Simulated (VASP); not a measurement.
## Moments of CaFe2As2 at several levels of theory

Aim: the magnetic moments of CaFe2As2 at several levels of theory. The starting structure is a computed structure from the Materials Project. The reference starts from antiferromagnetic moments, in one pattern that fits into this cell.

Program: VASP 6.6.1. Level of theory: Kohn-Sham DFT with plane waves and PAW; PBEsol, LDA, PBE, r2SCAN, PBEsol + spin-orbit coupling and HSE06. Results are calculated unless marked as measured.

## 1. The starting structure

Symmetry: Fmmm, No. 69, orthorhombic system. The conventional cell has a = 5.488 Å, b = 5.495 Å, c = 11.802 Å, α = 90.00°, β = 90.00°, γ = 90.00°. Nearest to As lie 4 Fe at 2.45 Å and 1 As at 2.92 Å and 4 Ca at 3.11 Å. Nearest to Fe lie 4 As at 2.45 Å. Ca has 8 As at 3.11 Å nearest. Farther neighbours are not listed.

Coordinates:

```xyz
5
Lattice="0.0000 2.7476 5.9012 2.7440 0.0000 5.9012 2.7440 2.7476 0.0000" Properties=species:S:1:pos:R:3 pbc="T T T"
As    2.7440    2.7476    1.4607
As    2.7440    2.7476   10.3417
Fe    4.1160    4.1214    8.8518
Fe    1.3720    1.3738    2.9506
Ca    2.7440    2.7476    5.9012
```

## 2. Run with PBEsol

PBEsol restores the gradient expansion of exchange and is tuned for the cells of solids.

Contents of INCAR:

```
SYSTEM = CaFe2As2
PREC = Accurate
ENCUT = 400
EDIFF = 1E-07
NELM = 200
ISMEAR = 1
SIGMA = 0.15
LREAL = .FALSE.
ALGO = Normal
GGA = PS
NBANDS = 26
ISPIN = 2
MAGMOM = 0 0 3.6 -3.6 0
LASPH = .TRUE.
LMAXMIX = 4
LORBIT = 11
LWAVE = .FALSE.
LCHARG = .FALSE.
KPAR = 8
```

Contents of POSCAR:

```
CaFe2As2
1.0
    0.0000000000      2.7476037344      5.9011939204
    2.7440008356      0.0000000000      5.9011939204
    2.7440008356      2.7476037344      0.0000000000
As Fe Ca
2 2 1
Direct
    0.1237645000      0.1237645000      0.8762355000
    0.8762355000      0.8762355000      0.1237645000
    0.7500000000      0.7500000000      0.7500000000
    0.2500000000      0.2500000000      0.2500000000
    0.5000000000      0.5000000000      0.5000000000
```

Contents of KPOINTS:

```
Automatic mesh
0
Gamma
8 8 8
0 0 0
```

The projector-augmented-wave data sets are As, Fe and Ca_sv (PBE family, release 64).

Command:

```console
> mpirun -np 8 vasp_std
```

The program printed:

```text
[banner, memory and clock lines left out]
running    8 mpi-ranks, on    1 nodes
 distrk:  each k-point on    1 cores,    8 groups
 distr:  one band on    1 cores,    1 groups

 POSCAR found type information on POSCAR AsFeCa
 POSCAR found :  3 types and       5 ions
|                                                                             |
|           W    W    AA    RRRRR   N    N  II  N    N   GGGG   !!!           |
|           W    W   A  A   R    R  NN   N  II  NN   N  G    G  !!!           |
|           W    W  A    A  R    R  N N  N  II  N N  N  G       !!!           |
|           W WW W  AAAAAA  RRRRR   N  N N  II  N  N N  G  GGG   !            |
|           WW  WW  A    A  R   R   N   NN  II  N   NN  G    G                |
|           W    W  A    A  R    R  N    N  II  N    N   GGGG   !!!           |
|                                                                             |
|     For optimal performance we recommend to set                             |
|       NCORE = 2 up to number-of-cores-per-socket                            |
|     NCORE specifies how many cores store one orbital (NPAR=cpu/NCORE).      |
|     This setting can greatly improve the performance of VASP for DFT.       |
|     The default, NCORE=1 might be grossly inefficient on modern             |
|     multi-core architectures or massively parallel machines. Do your        |
|     Unfortunately you need to use the default for GW and RPA                |
|     calculations (for HF NCORE is supported but not extensively tested      |
|     yet).                                                                   |
|                                                                             |

|                                                                             |
|               ----> ADVICE to this user running VASP <----                  |
|                                                                             |
|     You enforced a specific xc type in the INCAR file but a different       |
|     [... a line on the potential file left out ...]
|     I HOPE YOU KNOW WHAT YOU ARE DOING!                                     |
|                                                                             |

 LDA part: xc-table for (Slater+PW92), standard interpolation
 POSCAR, INCAR and KPOINTS ok, starting setup
 FFT: planning ... GRIDC
 FFT: planning ... GRID_SOFT
 FFT: planning ... GRID
 WAVECAR not read
 entering main loop
       N       E                     dE             d eps       ncg     rms          rms(c)
DAV:   1     0.247570718305E+03    0.24757E+03   -0.13551E+04  9880   0.115E+03
DAV:   2    -0.164369779369E+02   -0.26401E+03   -0.25509E+03  9882   0.329E+02
DAV:   3    -0.356055713597E+02   -0.19169E+02   -0.18568E+02 16176   0.893E+01
DAV:   4    -0.365225849179E+02   -0.91701E+00   -0.90671E+00 14808   0.177E+01
DAV:   5    -0.365768736109E+02   -0.54289E-01   -0.54218E-01 16896   0.347E+00    0.204E+01
DAV:   6    -0.523084487280E+02   -0.15732E+02   -0.14198E+02 14312   0.136E+02    0.532E+01
DAV:   7    -0.324653527381E+02    0.19843E+02   -0.57173E+01 13424   0.985E+01    0.570E+00
DAV:   8    -0.325231372123E+02   -0.57784E-01   -0.61828E+00 15832   0.154E+01    0.255E+00
DAV:   9    -0.324164922993E+02    0.10664E+00   -0.64654E-01 15832   0.657E+00    0.111E+00
DAV:  10    -0.324205852058E+02   -0.40929E-02   -0.76213E-02 14054   0.174E+00    0.420E-01
DAV:  11    -0.324203735067E+02    0.21170E-03   -0.70709E-03 16268   0.666E-01    0.496E-01
DAV:  12    -0.324194529563E+02    0.92055E-03   -0.31501E-03 15518   0.615E-01    0.103E-01
DAV:  13    -0.324194885547E+02   -0.35598E-04   -0.88406E-04 13644   0.216E-01    0.510E-02
DAV:  14    -0.324194841596E+02    0.43951E-05   -0.68728E-05 14786   0.645E-02    0.252E-02
DAV:  15    -0.324194859282E+02   -0.17686E-05   -0.22832E-05 16720   0.422E-02    0.969E-03
DAV:  16    -0.324194864359E+02   -0.50768E-06   -0.35306E-06 14014   0.173E-02    0.312E-03
DAV:  17    -0.324194863943E+02    0.41604E-07   -0.58255E-07 13376   0.565E-03
   1 F= -.32419486E+02 E0= -.32416385E+02  d E =-.930477E-02  mag=    -0.0000
```

The job ended after 39 s (8 MPI ranks of Intel Xeon 6975P-C (Granite Rapids), shared host; peak memory 3.4 GiB; 5.1 min of CPU time).

Lines that name or quote the potential files are left out of all logs, and their timing lines are given in words.

From OUTCAR (step 2):

```text
ion  position               nearest neighbor table
   1  0.124  0.124  0.876-   4 2.45   4 2.45   3 2.45   3 2.45
   2  0.876  0.876  0.124-   3 2.45   3 2.45   4 2.45   4 2.45
   3  0.750  0.750  0.750-   2 2.45   2 2.45   1 2.45   1 2.45   4 2.74   4 2.74   4 2.75   4 2.75

  LATTYP: Found a face centered orthorhombic cell.
 ALAT       =     5.4880016712
 B/A-ratio  =     1.0013130094
 C/A-ratio  =     2.1505802199

 Subroutine GETGRP returns: Found  8 space group operations
 (whereof  8 operations were pure point group operations)

The static configuration has the point symmetry D_2h.

 Found     95 irreducible k-points:

   k-points           NKPTS =     95   k-points in BZ     NKDIM =     95   number of bands    NBANDS=     26

   dimension x,y,z NGX =    42 NGY =   42 NGZ =   28
   dimension x,y,z NGXF=    84 NGYF=   84 NGZF=   56

   ENCUT  =  400.0 eV  29.40 Ry    5.42 a.u.  10.62 10.61  6.33*2*pi/ulx,y,z

   NELECT =      36.0000    total number of electrons

 k-points in reciprocal lattice and weights: Automatic mesh
   0.00000000  0.00000000  0.00000000       0.002
   0.12500000 -0.00000000  0.00000000       0.016
   0.25000000 -0.00000000  0.00000000       0.016
   0.37500000 -0.00000000 -0.00000000       0.016
   0.50000000 -0.00000000  0.00000000       0.008
   0.12500000  0.12500000  0.00000000       0.004
   0.25000000  0.12500000  0.00000000       0.016
   0.37500000  0.12500000 -0.00000000       0.016
   0.50000000  0.12500000 -0.00000000       0.016
[...]
-0.12500000  0.37500000  0.50000000       0.004
   0.00000000  0.50000000  0.50000000       0.002

 average (electrostatic) potential at core
       1 -49.0849       2 -49.0849       3 -43.6874       4 -43.6874       5 -44.5498

 E-fermi :   5.3514

 spin component 1
 k-point     1 :       0.0000    0.0000    0.0000
  band No.  band energies     occupation
    ...
     14       3.3635      1.00000
     15       4.9555      1.00061
     16       5.0322      1.00517
     17       5.0333      1.00530
     18       5.2446      0.96398
     19       5.9491     -0.00000
     20       6.0612     -0.00000
     21       6.9798     -0.00000
     22       6.9801     -0.00000
     23       7.4531     -0.00000
    ...

 k-point     2 :       0.1250   -0.0000    0.0000
  band No.  band energies     occupation
    ...
     14       3.4178      1.00000
     15       4.5912      1.00000
     16       4.9502      1.00051
     17       4.9943      1.00194
     18       5.2647      0.91009
     19       5.7915     -0.00013
     20       6.0986     -0.00000
     21       6.7899     -0.00000
     22       6.9955     -0.00000
     23       8.1173     -0.00000
    ...

 k-point     3 :       0.2500   -0.0000    0.0000
  band No.  band energies     occupation
    ...
     14       3.4192      1.00000
     15       4.1569      1.00000
     16       4.7243      1.00000
     17       4.8264      1.00000
     18       5.2704      0.89156
     19       5.5759     -0.02781
     20       6.1340     -0.00000
     21       6.6279     -0.00000
     22       7.4403     -0.00000
     23       7.7678     -0.00000
    ...

 k-point     4 :       0.3750   -0.0000   -0.0000
  band No.  band energies     occupation
    ...
     14       3.5775      1.00000
     15       3.8944      1.00000
     16       4.4255      1.00000
     17       4.5809      1.00000
     18       5.2241      1.00159
     19       5.5915     -0.02306
     20       5.9553     -0.00000
     21       6.8594     -0.00000
     22       6.9842     -0.00000
     23       8.2195     -0.00000
    ...

 k-point     5 :       0.5000   -0.0000    0.0000
  band No.  band energies     occupation
    ...
     14       3.6678      1.00000
     15       3.7535      1.00000
     16       4.2238      1.00000
     17       4.4833      1.00000
     18       5.2060      1.02166
     19       5.7434     -0.00069
     20       5.8629     -0.00001
     21       6.3497     -0.00000
     22       7.3308     -0.00000
     23       8.2198     -0.00000
    ...

 k-point     6 :       0.1250    0.1250    0.0000
  band No.  band energies     occupation
    ...
     14       3.3738      1.00000
     15       4.8512      1.00001
     16       5.0471      1.00728
     17       5.0484      1.00749
     18       5.2375      0.97889
     19       6.0615     -0.00000
     20       6.0853     -0.00000
     21       7.0478     -0.00000
     22       7.0487     -0.00000
     23       7.3649     -0.00000
    ...

  Total       -3.2770759     -3.3557382     -5.3218258      0.0000000      0.0000000      0.0000000
  in kB      -59.0050071    -60.4213509    -95.8215118      0.0000000      0.0000000      0.0000000
  external PRESSURE =     -71.7492899 kB  Pullay stress =       0.0000000 kB

  energy-cutoff  :      400.00
  volume of cell :       88.98
      direct lattice vectors                 reciprocal lattice vectors
     0.000000000  2.747603734  5.901193920    -0.182215688  0.181976751  0.084728617
     2.744000836  0.000000000  5.901193920     0.182215688 -0.181976751  0.084728617
     2.744000836  2.747603734  0.000000000     0.182215688  0.181976751 -0.084728617

 POSITION                                       TOTAL-FORCE (eV/Angst)
 -----------------------------------------------------------------------------------
      2.74400      2.74760      1.46072        -0.000000     -0.000000      1.904119
      2.74400      2.74760     10.34167        -0.000000     -0.000000     -1.904119
      4.11600      4.12141      8.85179        -0.000000      0.000000     -0.000000
      1.37200      1.37380      2.95060         0.000000     -0.000000     -0.000000
      2.74400      2.74760      5.90119        -0.000000     -0.000000     -0.000000
 -----------------------------------------------------------------------------------
    total drift:                               -0.000000     -0.000000      0.000000

  FREE ENERGIE OF THE ION-ELECTRON SYSTEM (eV)
  ---------------------------------------------------
  free  energy   TOTEN  =       -32.4194863943 eV

  energy  without entropy=      -32.4101816273  energy(sigma->0) =      -32.41638481

 total charge
# of ion       s       p       d       tot
------------------------------------------
    1        1.218   1.549   0.061   2.828
    2        1.218   1.549   0.061   2.828
    3        0.375   0.435   6.312   7.123
    4        0.375   0.435   6.312   7.123
    5        2.030   5.842   0.268   8.140
--------------------------------------------------
tot          5.216   9.811  13.014  28.041

 magnetization (x)
# of ion       s       p       d       tot
------------------------------------------
    1        0.000   0.000   0.000   0.000
    2        0.000   0.000   0.000   0.000
    3        0.026   0.038   1.961   2.026
    4       -0.026  -0.038  -1.961  -2.026
    5        0.000   0.000   0.000   0.000
--------------------------------------------------
tot          0.000   0.000   0.000   0.000

[... 1 further part left out ...]
```

The PAW data sets were made with PBE, which is usual practice but a small mismatch for other functionals. At this level the cell is under a tension of 7.2 GPa, so at these settings it is away from equilibrium.

PBEsol: the moments inside the Fe spheres have a mean size of 2.03 μB, and the cell carries 0.00 μB, with no gap.

## 3. Run with LDA

LDA, the lowest rung, knows the local density alone.

Edit INCAR of step 2 so:

```diff
@@ -9,3 +9,3 @@
 ALGO = Normal
-GGA = PS
+GGA = CA
 NBANDS = 26
```

POSCAR is that of step 2.

KPOINTS is that of step 2.

PAW data sets: As, Fe and Ca_sv (LDA family, release 64).

Command:

```console
> mpirun -np 8 vasp_std
```

The program printed:

```text
[banner, memory and clock lines left out]
running    8 mpi-ranks, on    1 nodes
[...]
[... a notice as in an earlier step ...]

 LDA part: xc-table for (Slater(with rela. corr.)+CA(PZ))
 , standard interpolation
 POSCAR, INCAR and KPOINTS ok, starting setup
[...]
entering main loop
       N       E                     dE             d eps       ncg     rms          rms(c)
DAV:   1     0.252795643317E+03    0.25280E+03   -0.13482E+04  9880   0.116E+03
DAV:   2    -0.165330977814E+02   -0.26933E+03   -0.26005E+03  9880   0.334E+02
DAV:   3    -0.361994789985E+02   -0.19666E+02   -0.19002E+02 16256   0.920E+01
DAV:   4    -0.371780180651E+02   -0.97854E+00   -0.96622E+00 14782   0.186E+01
[...]
DAV:  15    -0.337618877318E+02    0.16431E-05   -0.11880E-05 13800   0.217E-02    0.786E-03
DAV:  16    -0.337618880861E+02   -0.35430E-06   -0.27398E-06 17472   0.112E-02    0.341E-03
DAV:  17    -0.337618880531E+02    0.32952E-07   -0.59971E-07 13416   0.607E-03
   1 F= -.33761888E+02 E0= -.33759627E+02  d E =-.678414E-02  mag=    -0.0000
```

Run time: 35 s. Hardware: 8 MPI ranks; peak memory 3 GiB.

Parts of OUTCAR (step 3):

```text
  Total       -6.1396427     -6.2146134     -8.3292044      0.0000000      0.0000000      0.0000000
  in kB     -110.5466178   -111.8964949   -149.9705157      0.0000000      0.0000000      0.0000000
  external PRESSURE =    -124.1378761 kB  Pullay stress =       0.0000000 kB

 POSITION                                       TOTAL-FORCE (eV/Angst)
 -----------------------------------------------------------------------------------
      2.74400      2.74760      1.46072         0.000000      0.000000      2.403011
      2.74400      2.74760     10.34167         0.000000      0.000000     -2.403011
      4.11600      4.12141      8.85179         0.000000     -0.000000      0.000000
      1.37200      1.37380      2.95060        -0.000000      0.000000     -0.000000
      2.74400      2.74760      5.90119         0.000000     -0.000000      0.000000
 -----------------------------------------------------------------------------------
    total drift:                               -0.000000     -0.000000      0.000000

  FREE ENERGIE OF THE ION-ELECTRON SYSTEM (eV)
  ---------------------------------------------------
  free  energy   TOTEN  =       -33.7618880531 eV

  energy  without entropy=      -33.7551039091  energy(sigma->0) =      -33.75962667

 magnetization (x)
# of ion       s       p       d       tot
------------------------------------------
    1        0.000   0.000   0.000   0.000
    2        0.000   0.000   0.000   0.000
    3        0.018   0.028   1.551   1.598
    4       -0.018  -0.028  -1.551  -1.598
    5        0.000   0.000   0.000   0.000
--------------------------------------------------
tot          0.000   0.000   0.000   0.000

[... 2 parts as in an earlier step ...]

[... 1 further part left out ...]
[key lines of the parts left out:]
E-fermi :   5.2670
```

LDA: the moments inside the Fe spheres have a mean size of 1.60 μB, and the cell carries 0.00 μB, with no gap.

## 4. Run with PBE

PBE, the usual starting point, adds the gradient of the density.

Edit INCAR of step 3 so:

```diff
@@ -9,3 +9,3 @@
 ALGO = Normal
-GGA = CA
+GGA = PE
 NBANDS = 26
```

POSCAR is that of step 3.

KPOINTS is that of step 3.

Potentials, in the order of the species: As, Fe and Ca_sv (PBE family, release 64).

Command:

```console
> mpirun -np 8 vasp_std
```

The program printed:

```text
[banner, memory and clock lines left out]
running    8 mpi-ranks, on    1 nodes
[...]
[... a notice as in an earlier step ...]

 LDA part: xc-table for (Slater+PW92), standard interpolation
 POSCAR, INCAR and KPOINTS ok, starting setup
[...]
entering main loop
       N       E                     dE             d eps       ncg     rms          rms(c)
DAV:   1     0.250124673150E+03    0.25012E+03   -0.13588E+04  9880   0.115E+03
DAV:   2    -0.136451724120E+02   -0.26377E+03   -0.25487E+03  9880   0.329E+02
DAV:   3    -0.327460621953E+02   -0.19101E+02   -0.18512E+02 16176   0.892E+01
DAV:   4    -0.336505891037E+02   -0.90453E+00   -0.89452E+00 14744   0.176E+01
[...]
DAV:  16    -0.299575211217E+02   -0.70767E-06   -0.45913E-06 12852   0.152E-02    0.346E-03
DAV:  17    -0.299575209490E+02    0.17267E-06   -0.33891E-07 12870   0.571E-03    0.153E-03
DAV:  18    -0.299575209673E+02   -0.18257E-07   -0.10180E-07  6884   0.234E-03
   1 F= -.29957521E+02 E0= -.29954866E+02  d E =-.796481E-02  mag=    -0.0000
```

Run time: 40 s. Hardware: 8 MPI ranks; peak memory 3.4 GiB; 5.2 min of CPU time.

Parts of OUTCAR (step 4):

```text
  Total       -0.7168146     -0.7950774     -2.8855479     -0.0000000      0.0000000      0.0000000
  in kB      -12.9065212    -14.3156738    -51.9553942     -0.0000000      0.0000000      0.0000000
  external PRESSURE =     -26.3925297 kB  Pullay stress =       0.0000000 kB

 POSITION                                       TOTAL-FORCE (eV/Angst)
 -----------------------------------------------------------------------------------
      2.74400      2.74760      1.46072        -0.000000      0.000000      1.664594
      2.74400      2.74760     10.34167        -0.000000      0.000000     -1.664594
      4.11600      4.12141      8.85179         0.000000      0.000000     -0.000000
      1.37200      1.37380      2.95060        -0.000000     -0.000000     -0.000000
      2.74400      2.74760      5.90119         0.000000      0.000000     -0.000000
 -----------------------------------------------------------------------------------
    total drift:                               -0.000000     -0.000000      0.000000

  FREE ENERGIE OF THE ION-ELECTRON SYSTEM (eV)
  ---------------------------------------------------
  free  energy   TOTEN  =       -29.9575209673 eV

  energy  without entropy=      -29.9495561609  energy(sigma->0) =      -29.95486603

 magnetization (x)
# of ion       s       p       d       tot
------------------------------------------
    1        0.000   0.000   0.000   0.000
    2        0.000   0.000   0.000   0.000
    3        0.027   0.040   2.009   2.076
    4       -0.027  -0.040  -2.009  -2.076
    5        0.000   0.000   0.000   0.000
--------------------------------------------------
tot          0.000   0.000   0.000   0.000

[... 2 parts as in an earlier step ...]

[... 1 further part left out ...]
[key lines of the parts left out:]
E-fermi :   5.5106
```

PBE: the moments inside the Fe spheres have a mean size of 2.08 μB, and the cell carries 0.00 μB, with no gap.

(Part 1 of 2 ends here.)

[Lines on the potential files, build, host, timing and source positions are cut from VASP's logs without a mark.]

[Logs are printed without paths, hosts, clocks, repeated set-up lines and the standing remarks that a program may print on its own settings, such as how far it seeks lower states.]

[Hosts, paths, dates, database ids (printed as entryN), source tags and the programs' standing remarks are cut or masked in the printed files.]
